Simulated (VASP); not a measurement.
# Be4FeGe (Cm) in VASP: a series of runs, part 2 of 2

VASP 6.6.1.

## (3) Single point, PBEsol, collinear spin, ferromagnetic start

Input file INCAR:

```
  ALGO = Normal
  EDIFF = 1E-7
  ENCUT = 520
  GGA = PS
  ISIF = 2
  ISMEAR = -1
  ISPIN = 2
  LASPH = T
  LCHARG = T
  LELF = T
  LMAXMIX = 4
  LORBIT = 11
  LREAL = F
  LVHAR = T
  LWAVE = F
  MAGMOM = 0 0 0 0 3.5 0
  NBANDS = 28
  NELM = 150
  PREC = Accurate
  SIGMA = 0.05
```

Input file KPOINTS:

```
k-points
0
Gamma
  7 7 7
```

Input file POSCAR:

```
Be4FeGe
1.0
    0.0000000000      2.9877300000      2.9877300000
    2.9877300000      0.0000000000      2.9877300000
    2.9877300000      2.9877300000      0.0000000000
Be Fe Ge
4 1 1
Direct
    0.3761500000      0.3761500000      0.3761500000
    0.8748970227      0.3728029773      0.3794970227
    0.3761500000      0.3761500000      0.8715500000
    0.3761500000      0.8715500000      0.3761500000
    0.7500000000      0.7500000000      0.7500000000
    0.0000000000      0.0000000000      0.0000000000
```

Potentials or basis: VASP PAW PBE potentials, release 64 (Be, Fe, Ge_d).

Run with:

```console
$ cat potpaw_PBE.64/Be/POTCAR potpaw_PBE.64/Fe/POTCAR potpaw_PBE.64/Ge_d/POTCAR > POTCAR
$ mpirun -np 1 vasp_std > vasp.out
```

OUTCAR:

```text
EDIFF = 1E-7
   ENCUT = 520
   GGA = PS
   ISIF = 2
   ISMEAR = -1
   ISPIN = 2
   LASPH = T
   LORBIT = 11
   LREAL = F
   NELM = 150
   PREC = Accurate

 ion  position               nearest neighbor table
   1  0.376  0.376  0.376-   3 2.09   4 2.09   2 2.11   2 2.12   4 2.13   3 2.13   5 2.48   5 2.48
                             5 2.48   6 2.48   6 2.48   6 2.48
   2  0.875  0.373  0.379-   3 2.09   1 2.11   4 2.11   4 2.12   1 2.12   3 2.13   6 2.46   5 2.47
                             5 2.47   6 2.49   6 2.49   5 2.49
   3  0.376  0.376  0.872-   1 2.09   4 2.09   2 2.09   1 2.13   4 2.13   2 2.13   5 2.48   5 2.48
                             5 2.48   6 2.48   6 2.48   6 2.48
   4  0.376  0.872  0.376-   1 2.09   3 2.09   2 2.11   2 2.12   1 2.13   3 2.13   5 2.48   5 2.48
                             5 2.48   6 2.48   6 2.48   6 2.48
   5  0.750  0.750  0.750-   2 2.47   2 2.47   3 2.48   4 2.48   1 2.48   1 2.48   1 2.48   4 2.48
                             4 2.48   3 2.48   3 2.48   2 2.49   6 2.59   6 2.59   6 2.59   6 2.59
   6  0.000  0.000  0.000-   2 2.46   4 2.48   3 2.48   3 2.48   4 2.48   1 2.48   1 2.48   1 2.48
                             3 2.48   4 2.48   2 2.49   2 2.49   5 2.59   5 2.59   5 2.59   5 2.59

  LATTYP: Found a face centered cubic cell.
 ALAT       =     5.9754600000

  Lattice vectors:

 A1 = (   0.0000000000,   2.9877300000,   2.9877300000)
 A2 = (   2.9877300000,   0.0000000000,   2.9877300000)
 A3 = (   2.9877300000,   2.9877300000,   0.0000000000)

Analysis of symmetry for initial positions (statically):
=====================================================================
 Subroutine PRICEL returns:
 Original cell was already a primitive cell.

 Routine SETGRP: Setting up the symmetry group for a
 face centered cubic supercell.

 Subroutine GETGRP returns: Found  2 space group operations
 (whereof  2 operations were pure point group operations)
 out of a pool of 48 trial point group operations.

The static configuration has the point symmetry C_1h.

Analysis of symmetry for dynamics (positions and initial velocities):
=====================================================================
 Subroutine PRICEL returns:
 Original cell was already a primitive cell.
[... 906 lines left out ...]
     27      20.1029      0.00000

 [... further k-points ...]

 spin component 2

 k-point     1 :       0.0000    0.0000    0.0000
  band No.  band energies     occupation
      1     -17.0616      1.00000
      2     -17.0613      1.00000
      3     -17.0612      1.00000
      4     -17.0611      1.00000
      5     -17.0609      1.00000
      6      -4.9358      1.00000
[... 709 lines left out ...]
     26      18.3988      0.00000
     27      20.1029      0.00000

 [... further k-points ...]

 [bands above 27 left out]

------------------------ aborting loop because EDIFF is reached ----------------------------------------

  FORCE on cell =-STRESS in cart. coord.  units (eV):
  Direction    XX          YY          ZZ          XY          YZ          ZX
  --------------------------------------------------------------------------------------
  -------------------------------------------------------------------------------------
  Total       -1.0502121     -1.0170686     -1.0502121      0.0158929     -0.0158929      0.0243459
  in kB      -31.5452188    -30.5496885    -31.5452188      0.4773754     -0.4773752      0.7312771
  external PRESSURE =     -31.2133754 kB  Pullay stress =       0.0000000 kB

 VOLUME and BASIS-vectors are now :
 -----------------------------------------------------------------------------
  energy-cutoff  :      520.00
  volume of cell :       53.34
      direct lattice vectors                 reciprocal lattice vectors
     0.000000000  2.987730000  2.987730000    -0.167351133  0.167351133  0.167351133
     2.987730000  0.000000000  2.987730000     0.167351133 -0.167351133  0.167351133
     2.987730000  2.987730000  0.000000000     0.167351133  0.167351133 -0.167351133

 POSITION                                       TOTAL-FORCE (eV/Angst)
 -----------------------------------------------------------------------------------
      2.24767      2.24767      2.24767        -0.015304      0.051949      0.048018
      2.24767      3.74779      3.72779         0.049912     -0.182218     -0.049912
      3.72779      3.72779      2.24767         0.015293      0.025609     -0.015293
      3.72779      2.24767      3.72779        -0.048018      0.051949      0.015304
      4.48160      4.48160      4.48160        -0.012054      0.024821      0.012054
      0.00000      0.00000      0.00000         0.010172      0.027890     -0.010172
 -----------------------------------------------------------------------------------
    total drift:                                0.000000      0.000003     -0.000002

  FREE ENERGIE OF THE ION-ELECTRON SYSTEM (eV)
  ---------------------------------------------------
  free  energy   TOTEN  =       -30.5521876742 eV

  energy  without entropy=      -30.5432376357  energy(sigma->0) =      -30.54771265

 total charge

# of ion       s       p       d       tot
------------------------------------------
    1        0.426   0.811   0.000   1.237
    2        0.426   0.811   0.000   1.237
    3        0.426   0.811   0.000   1.237
    4        0.426   0.811   0.000   1.237
    5        0.398   0.552   6.481   7.431
    6        1.035   1.270  10.152  12.457
--------------------------------------------------
tot          3.135   5.067  16.633  24.835

 magnetization (x)

# of ion       s       p       d       tot
------------------------------------------
    1        0.000   0.000   0.000   0.000
    2        0.000   0.000   0.000   0.000
    3        0.000   0.000   0.000   0.000
    4        0.000   0.000   0.000   0.000
    5        0.000   0.000  -0.000  -0.000
    6        0.000   0.000   0.000   0.000
--------------------------------------------------
tot          0.000   0.000  -0.000   0.000
```

OSZICAR:

```text
N       E                     dE             d eps       ncg     rms          rms(c)
DAV:   1     0.197642558647E+03    0.19764E+03   -0.12453E+04 13360   0.206E+03
DAV:   2    -0.552455589158E+01   -0.20317E+03   -0.18516E+03 11232   0.502E+02
DAV:   3    -0.353737212011E+02   -0.29849E+02   -0.28738E+02 12760   0.118E+02
DAV:   4    -0.364048238681E+02   -0.10311E+01   -0.10264E+01 14116   0.260E+01
DAV:   5    -0.364202865353E+02   -0.15463E-01   -0.15457E-01 13652   0.347E+00    0.275E+01
DAV:   6    -0.686687523913E+02   -0.32248E+02   -0.12854E+02 13772   0.132E+02    0.830E+01
DAV:   7    -0.335753587154E+02    0.35093E+02   -0.45915E+01 13604   0.909E+01    0.178E+01
DAV:   8    -0.305902835161E+02    0.29851E+01   -0.13472E+01 16432   0.387E+01    0.599E+00
DAV:   9    -0.306503428844E+02   -0.60059E-01   -0.10783E+00 15888   0.870E+00    0.519E+00
DAV:  10    -0.305668872587E+02    0.83456E-01   -0.10923E-01 17044   0.304E+00    0.252E+00
DAV:  11    -0.305567251196E+02    0.10162E-01   -0.13687E-02 17332   0.942E-01    0.154E+00
DAV:  12    -0.305534884781E+02    0.32366E-02   -0.26398E-03 17400   0.479E-01    0.785E-01
DAV:  13    -0.305524019071E+02    0.10866E-02   -0.13351E-03 17056   0.346E-01    0.303E-01
DAV:  14    -0.305522399216E+02    0.16199E-03   -0.20093E-04 17296   0.122E-01    0.147E-01
DAV:  15    -0.305522006626E+02    0.39259E-04   -0.38259E-05 16300   0.610E-02    0.823E-02
DAV:  16    -0.305521906299E+02    0.10033E-04   -0.11352E-05 17332   0.298E-02    0.373E-02
DAV:  17    -0.305521877516E+02    0.28783E-05   -0.51983E-06 15456   0.211E-02    0.671E-03
DAV:  18    -0.305521876742E+02    0.77460E-07   -0.38006E-07 11520   0.403E-03
   1 F= -.30552188E+02 E0= -.30547713E+02  d E =-.895004E-02  mag=     0.0000
```

stdout:

```text
POSCAR found type information on POSCAR BeFeGe
 POSCAR found :  3 types and       6 ions
 scaLAPACK will be used
 -----------------------------------------------------------------------------
|                                                                             |
|                                                                             |
|     You enforced a specific xc type in the INCAR file but a different       |
|     I HOPE YOU KNOW WHAT YOU ARE DOING!                                     |
|                                                                             |
 -----------------------------------------------------------------------------

 LDA part: xc-table for (Slater+PW92), standard interpolation
 POSCAR, INCAR and KPOINTS ok, starting setup
 FFT: planning ... GRIDC
 FFT: planning ... GRID_SOFT
 FFT: planning ... GRID
 WAVECAR not read
 entering main loop
```

Wall time 4.9 min (1 thread of Intel Xeon Platinum 8259CL at 2.50GHz (Skylake/Cascade Lake), shared host); peak memory 0.37 GiB.

Results:

- Free energy: -30.5522 eV
- Pressure: -3.1 GPa
- Largest force: 0.195 eV/Å
- Band gap on the k mesh: zero (filled and empty bands overlap)
- Net moment: 0.00 μB per cell
- Valence electrons inside the program's atomic spheres: Be 1.24; Fe 7.43; Ge 12.46

Forces on the atoms (eV/Å):
```
Be  -0.015  0.052  0.048
Be   0.050 -0.182 -0.050
Be   0.015  0.026 -0.015
Be  -0.048  0.052  0.015
Fe  -0.012  0.025  0.012
Ge   0.010  0.028 -0.010
```

Levels at points of the mesh, in eV from the Fermi level:
Spin up:
| k point | band 13 | band 14 | band 15 | band 16 | band 17 | band 18 |
| --- | --- | --- | --- | --- | --- | --- |
| (0.00, 0.00, 0.00) | -0.54 | -0.01 | 0.01 | 0.02 | 2.16 | 2.16 |
Spin down:
| k point | band 12 | band 13 | band 14 | band 15 | band 16 | band 17 | band 18 | band 19 |
| --- | --- | --- | --- | --- | --- | --- | --- | --- |
| (0.00, 0.00, 0.00) | -2.00 | -0.54 | -0.01 | 0.01 | 0.02 | 2.16 | 2.16 | 2.17 |

Caveat: the cell stands under tension; the moments typed at the start vanished in this run; the PAW data sets were made with another functional, which shifts forces and pressure a little.
